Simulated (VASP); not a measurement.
A run of VASP 6.6.1:

File INCAR:

```
ALGO = Normal
EDIFF = 1E-6
ENCUT = 520
ISIF = 2
ISMEAR = -1
LASPH = True
LCHARG = False
LMAXMIX = 4
LMIXTAU = True
LREAL = False
LWAVE = False
METAGGA = SCAN
NELM = 100
PREC = Accurate
SIGMA = 0.05
```

File KPOINTS:

```
k-points
0
Gamma
  5 5 5
```

File POSCAR:

```
BW2
1.0
   -2.7840000000      2.7840000000      2.3720000000
    2.7840000000     -2.7840000000      2.3720000000
    2.7840000000      2.7840000000     -2.3720000000
W B
4 2
Direct
    0.8308000000      0.6692000000      0.5000000000
    0.3308000000      0.8308000000      0.1616000000
    0.1692000000      0.3308000000      0.5000000000
    0.6692000000      0.1692000000      0.8384000000
    0.7500000000      0.7500000000      0.0000000000
    0.2500000000      0.2500000000      0.0000000000
```

File KPOINTS_OPT:

```
path GXMGZPNZ1M,XP
15
line-mode
reciprocal
 0.0000000000  0.0000000000  0.0000000000  G
 0.0000000000  0.0000000000  0.5000000000  X

 0.0000000000  0.0000000000  0.5000000000  X
-0.5000000000  0.5000000000  0.5000000000  M

-0.5000000000  0.5000000000  0.5000000000  M
 0.0000000000  0.0000000000  0.0000000000  G

 0.0000000000  0.0000000000  0.0000000000  G
 0.4314808966  0.4314808966 -0.4314808966  Z

 0.4314808966  0.4314808966 -0.4314808966  Z
 0.2500000000  0.2500000000  0.2500000000  P

 0.2500000000  0.2500000000  0.2500000000  P
 0.0000000000  0.5000000000  0.0000000000  N

 0.0000000000  0.5000000000  0.0000000000  N
-0.4314808966  0.5685191034  0.4314808966  Z1

-0.4314808966  0.5685191034  0.4314808966  Z1
-0.5000000000  0.5000000000  0.5000000000  M

 0.0000000000  0.0000000000  0.5000000000  X
 0.2500000000  0.2500000000  0.2500000000  P
```

Potentials or basis: VASP PAW PBE potentials, release 64 (W_sv, B).

Launch:

```console
$ cat potpaw_PBE.64/W_sv/POTCAR potpaw_PBE.64/B/POTCAR > POTCAR
$ mpirun -np 1 vasp_std > vasp.out
```

Hardware: 1 thread of Intel(R) Xeon(R) Platinum 8488C (Sapphire Rapids), with other jobs on the host.

Question: How long does it take, and how much memory?

Answer: Run time: 10 min on 1 thread of Intel(R) Xeon(R) Platinum 8488C (Sapphire Rapids), on a shared host, peak memory 0.24 GiB. Counts: scf iterations 97, k points 18.
